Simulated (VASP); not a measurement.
# Cd16S16O (a cell with a defect) in VASP: single point with PBE

Aim: the single point of Cd16S16O (a cell with a defect) with PBE.

All numbers are computed with VASP 6.6.1; they aren't measurements. Logs are shortened: lines on timing, memory, paths and dates and some standing lists are left out, and cuts for length are marked.

## Step 1: The cell of the first run

The cell holds a defect, 33 atoms: a = 8.328 Å, b = 8.328 Å, c = 13.535 Å, α = 90.00°, β = 90.00°, γ = 120.00°.

## Step 2: Single point, PBE

File INCAR:

```
SYSTEM = Cd16S16O
ALGO = Normal
EDIFF = 1E-6
ENCUT = 520
GGA = PE
ISIF = 2
ISMEAR = -1
LASPH = .TRUE.
LCHARG = .TRUE.
LELF = .TRUE.
LREAL = Auto
LVHAR = .TRUE.
LWAVE = .FALSE.
NBANDS = 169
NELECT = 296.0
NELM = 80
PREC = Accurate
SIGMA = 0.01
```

File KPOINTS:

```
Automatic mesh
0
Gamma
  1 1 1
  0.25 0.25 0.25
```

File POSCAR:

```
Cd16S16O
1.0
    8.3277842500     -0.0000000600      0.0000000000
   -4.1638920700      7.2120727400      0.0000000000
    0.0000000000      0.0000000000     13.5350132800
Cd S O
16 16 1
Direct
    0.3318271856      0.1578117777      0.2506178553
    0.1745625472      0.3524580384     -0.0020039138
    0.3195493210      0.1389163775      0.7546184691
    0.1681970728      0.3380675845      0.4963984786
    0.3303729083      0.6718068709      0.2412481564
    0.1238915738      0.8760828177     -0.0391272612
    0.3437604793      0.6575859939      0.7521987448
    0.1674167755      0.8340575902      0.4915007368
    0.8416637344      0.1594954865      0.2544431933
    0.6790164843      0.3215092421      0.0208927760
    0.8832011157      0.1182865292      0.7632312423
    0.6667346309      0.3342022643      0.5227343966
    0.8445843907      0.6697960801      0.2505139027
    0.6486468361      0.8269251093     -0.0020769836
    0.8615657864      0.6817604632      0.7546478743
    0.6621888362      0.8315344639      0.4960454682
    0.3425493410      0.1720400037      0.4397374333
    0.1701541353      0.3343578326      0.1906513091
    0.3663063507      0.2086368339      0.9515239279
    0.1874731594      0.3390330491      0.6806647921
    0.3348141758      0.6653758487      0.4290370375
    0.1652225427      0.8373467972      0.1797385012
    0.3161921342      0.6850263713      0.9397292590
    0.1865582087      0.8137570464      0.6734614744
    0.8325550794      0.1673883630      0.4421066959
    0.6718727107      0.3299866940      0.2062244744
    0.8375150713      0.1641711188      0.9494233019
    0.6793590123      0.3226448380      0.7058881142
    0.8297186281      0.6585299706      0.4395779950
    0.6677870783      0.8311319445      0.1905061300
    0.7913298999      0.6342341810      0.9512216748
    0.6622542618      0.8144079035      0.6804160299
    0.0312486617     -0.0299752936     -0.1785019305
```

Potentials or basis: VASP PAW PBE potentials, release 64 (Cd, S, O).

On the command line:

```sh
> cat potpaw_PBE.64/Cd/POTCAR potpaw_PBE.64/S/POTCAR potpaw_PBE.64/O/POTCAR > POTCAR
> mpirun -np 1 vasp_std > vasp.out
```

OUTCAR:

```text
SYSTEM = Cd16S16O
   EDIFF = 1E-6
   ENCUT = 520
   GGA = PE
   ISIF = 2
   ISMEAR = -1
   LASPH = .TRUE.
   LREAL = Auto
   NELECT = 296.0
   NELM = 80
   PREC = Accurate

 ion  position               nearest neighbor table
   1  0.332  0.158  0.251-  22 2.50  26 2.53  17 2.56  18 2.57
   2  0.175  0.352  0.998-  19 2.51  27 2.52  23 2.53  18 2.61
   3  0.320  0.139  0.755-  33 2.28  24 2.60  20 2.61  28 2.68  19 2.71   6 3.42  11 3.55
   4  0.168  0.338  0.496-  20 2.50  25 2.53  21 2.53  17 2.57
   5  0.330  0.672  0.241-  22 2.53  18 2.53  30 2.53  21 2.54
   6  0.124  0.876  0.961-  33 2.32  31 2.48  19 2.48  23 2.78  22 3.02  15 3.41   3 3.42
   7  0.344  0.658  0.752-  20 2.49  32 2.49  24 2.50  23 2.57
   8  0.167  0.834  0.492-  24 2.48  29 2.54  17 2.54  21 2.57
   9  0.842  0.159  0.254-  30 2.52  18 2.52  26 2.54  25 2.54
  10  0.679  0.322  0.021-  19 2.47  31 2.47  27 2.47  26 2.51
  11  0.883  0.118  0.763-  33 2.28  32 2.53  20 2.53  27 2.61  28 3.04  15 3.55   3 3.55
  12  0.667  0.334  0.523-  28 2.49  17 2.59  29 2.60  25 2.64
  13  0.845  0.670  0.251-  22 2.50  26 2.52  29 2.56  30 2.57
  14  0.649  0.827  0.998-  31 2.51  27 2.52  23 2.53  30 2.61
  15  0.862  0.682  0.755-  33 2.28  24 2.60  32 2.61  28 2.67  31 2.71   6 3.41  11 3.55
  16  0.662  0.832  0.496-  32 2.50  21 2.53  25 2.53  29 2.57
  17  0.343  0.172  0.440-   8 2.54   1 2.56   4 2.57  12 2.59
  18  0.170  0.334  0.191-   9 2.52   5 2.53   1 2.57   2 2.61
  19  0.366  0.209  0.952-  10 2.47   6 2.48   2 2.51   3 2.71
  20  0.187  0.339  0.681-   7 2.49   4 2.50  11 2.53   3 2.61
  21  0.335  0.665  0.429-  16 2.53   4 2.53   5 2.54   8 2.57
[... 10 lines left out ...]
  32  0.662  0.814  0.680-   7 2.49  16 2.50  11 2.53  15 2.61
  33  0.031  0.970  0.821-   3 2.28  15 2.28  11 2.28   6 2.32

  LATTYP: Found a hexagonal cell.
 ALAT       =     8.3277842500
 C/A-ratio  =     1.6252838539

  Lattice vectors:

 A1 = (   8.3277842500,  -0.0000000600,   0.0000000000)
 A2 = (  -4.1638920700,   7.2120727400,   0.0000000000)
 A3 = (   0.0000000000,   0.0000000000,  13.5350132800)

Analysis of symmetry for initial positions (statically):
=====================================================================
 Subroutine PRICEL returns:
 Original cell was already a primitive cell.

 Routine SETGRP: Setting up the symmetry group for a
 hexagonal supercell.

 Subroutine GETGRP returns: Found  1 space group operations
 (whereof  1 operations were pure point group operations)
 out of a pool of 24 trial point group operations.

The static configuration has the point symmetry C_1 .

Analysis of symmetry for dynamics (positions and initial velocities):
=====================================================================
 Subroutine PRICEL returns:
 Original cell was already a primitive cell.
[... 161 lines left out ...]
   PSTRESS=    0.0 pullay stress
   NELECT =     296.0000    total number of electrons
   NUPDOWN=      -1.0000    fix difference up-down
   EMIN   =  10.00;   EMAX   =-10.00  energy-range for DOS
   EFERMI =   0.00;   METHOD = LEGACY
   ISMEAR =    -1;   SIGMA  =   0.01  broadening in eV -4-tet -1-fermi 0-gaus
   EFERMI_NEDOS =   21; number of points for ismear=-14 and -15
   IALGO  =     38    algorithm
   IMIX   =      4    mixing-type and parameters
     AMIX     =   0.40;   BMIX     =  1.00
     AMIX_MAG =   1.60;   BMIX_MAG =  1.00
  volume/ion in A,a.u.               =      24.63       166.24
  Fermi-wavevector in a.u.,A,eV,Ry     =   1.169022  2.209131 18.593888  1.366612
  Thomas-Fermi vector in A             =   2.305501
   LORBIT       =      0    0 simple, 1 ext, 2 COOP (PROOUT), +10 PAW based schemes
   GGA     = PE    functional components
   LHFCALC =     F    Hartree Fock is set to
   AEXX    =    0.0000 exact exchange contribution
   IVDW    =     0    specifies the selected vdW correction
   LEPSILON=     F    determine dielectric tensor
   LRPA    =     F    only Hartree local field effects (RPA)
 non-spin polarized calculation
  energy-cutoff  :      520.00
  volume of cell :      812.92
 maximum number of plane-waves:     21888
 NGX is ok and might be reduce to    64
   NGX = 31   NGY = 31   NGZ = 51

 number of electron     296.0000003 magnetization

 Free energy of the ion-electron system (eV)
  ---------------------------------------------------
  ext. energy  EPLUGINS =         0.00000000
  ---------------------------------------------------
  free energy    TOTEN  =       -99.57371966 eV

  energy without entropy =      -99.57371966  energy(sigma->0) =      -99.57371966

 E-fermi :   2.2685     XC(G=0):  -9.1879

 val. band max:        1.9963447532   @ k =  -0.2500  -0.2500   0.2500
 cond. band min:       3.9820552565   @ k =   0.2500   0.5000   0.2500
 fundamental gap:      1.9857105032
 Fermi energy:         2.2684985880

 k-point     1 :       0.2500    0.2500    0.2500
  band No.  band energies     occupation
      1     -13.9119      2.00000
      2     -11.1431      2.00000
      3     -11.0204      2.00000
      4     -10.9873      2.00000
      5     -10.9285      2.00000
      6     -10.8858      2.00000
[... 967 lines left out ...]
    159       5.4851      0.00000
    160       5.5320      0.00000
 [bands above 160 left out]

------------------------ aborting loop because EDIFF is reached ----------------------------------------

  FORCE on cell =-STRESS in cart. coord.  units (eV):
  Direction    XX          YY          ZZ          XY          YZ          ZX
  --------------------------------------------------------------------------------------
  -------------------------------------------------------------------------------------
  Total       19.6735707     21.6578822     28.2662023      1.6780134      0.7157190     -1.1422549
  in kB       38.7744391     42.6852984     55.7095688      3.3071795      1.4106032     -2.2512585
  external PRESSURE =      45.7231021 kB  Pullay stress =       0.0000000 kB

 VOLUME and BASIS-vectors are now :
 -----------------------------------------------------------------------------
  energy-cutoff  :      520.00
  volume of cell :      812.92
      direct lattice vectors                 reciprocal lattice vectors
     8.327784250 -0.000000060  0.000000000     0.120079961  0.069328196  0.000000000
    -4.163892070  7.212072740  0.000000000     0.000000001  0.138656395  0.000000000
     0.000000000  0.000000000 13.535013280     0.000000000  0.000000000  0.073882454

 POSITION                                       TOTAL-FORCE (eV/Angst)
 -----------------------------------------------------------------------------------
      2.10627      1.13815      3.39212        -0.089967      0.064592     -0.000343
     -0.01388      2.54195     13.50789         0.086764     -0.069440      0.002555
      2.08270      1.00188     10.21377         0.008262      0.071577     -0.022276
     -0.00697      2.43817      6.71876         0.085208     -0.051187     -0.004411
     -0.04606      4.84512      3.26530        -0.089181      0.051745     -0.003388
     -2.61617      6.31837     13.00543         0.087672     -0.042017     -0.017080
[... 25 lines left out ...]
      2.12400      5.87357      9.20944         0.057012     -0.034873      0.010372
     -3.77885      6.99589     11.11899        -0.042838      0.018536      0.061021
 -----------------------------------------------------------------------------------
    total drift:                               -0.007317      0.003857     -0.008399

  FREE ENERGIE OF THE ION-ELECTRON SYSTEM (eV)
  ---------------------------------------------------
  free  energy   TOTEN  =       -99.5737196561 eV

  energy  without entropy=      -99.5737196561  energy(sigma->0) =      -99.57371966
```

stdout:

```text
POSCAR found type information on POSCAR CdS O
 POSCAR found :  3 types and      33 ions
 scaLAPACK will be used
 LDA part: xc-table for (Slater+PW92), standard interpolation
 POSCAR, INCAR and KPOINTS ok, starting setup
 FFT: planning ... GRIDC
 FFT: planning ... GRID_SOFT
 FFT: planning ... GRID
 WAVECAR not read
 entering main loop
 the old and the new charge density differ
 old charge density:   294.00000 new  296.00000
    0.337E+01
```

Run time: 26 min. Hardware: 1 thread of Intel Xeon Platinum 8259CL at 2.50GHz (Skylake/Cascade Lake), shared host; peak memory 1.2 GiB.

Results:

```yaml
Free_energy: -99.5737 eV
Largest_force: 0.203 eV/Å
```

Forces on the atoms (eV/Å):
```
Cd  -0.090  0.065  0.000
Cd   0.087 -0.069  0.003
Cd   0.008  0.072 -0.022
Cd   0.085 -0.051 -0.004
Cd  -0.089  0.052 -0.003
Cd   0.088 -0.042 -0.017
Cd  -0.060  0.040  0.031
Cd   0.084 -0.041 -0.004
Cd  -0.082  0.049 -0.004
Cd   0.050 -0.021 -0.034
Cd  -0.112  0.068  0.042
Cd   0.072 -0.036 -0.009
Cd  -0.094  0.054 -0.001
Cd   0.107 -0.031  0.001
Cd  -0.057 -0.036 -0.028
Cd   0.092 -0.050 -0.002
S   -0.058  0.009 -0.013
S    0.079 -0.056  0.011
S   -0.056 -0.061  0.016
S    0.056 -0.041  0.003
S   -0.067  0.043 -0.015
S    0.034 -0.030 -0.095
S   -0.178  0.097 -0.007
S    0.067 -0.029 -0.073
S   -0.080  0.055  0.032
S    0.077 -0.053  0.016
S   -0.079  0.036  0.038
S    0.054 -0.049  0.032
S   -0.054  0.039 -0.009
S    0.074 -0.036  0.015
S    0.028  0.073  0.030
S    0.057 -0.035  0.010
O   -0.043  0.019  0.061
```

Caveat: the k points lie up to 0.87 Å⁻¹ apart; the cell carries a net charge on a neutralising background, which shifts energy and pressure; the cell is charged against a uniform background, so pressure and absolute levels hang on convention.
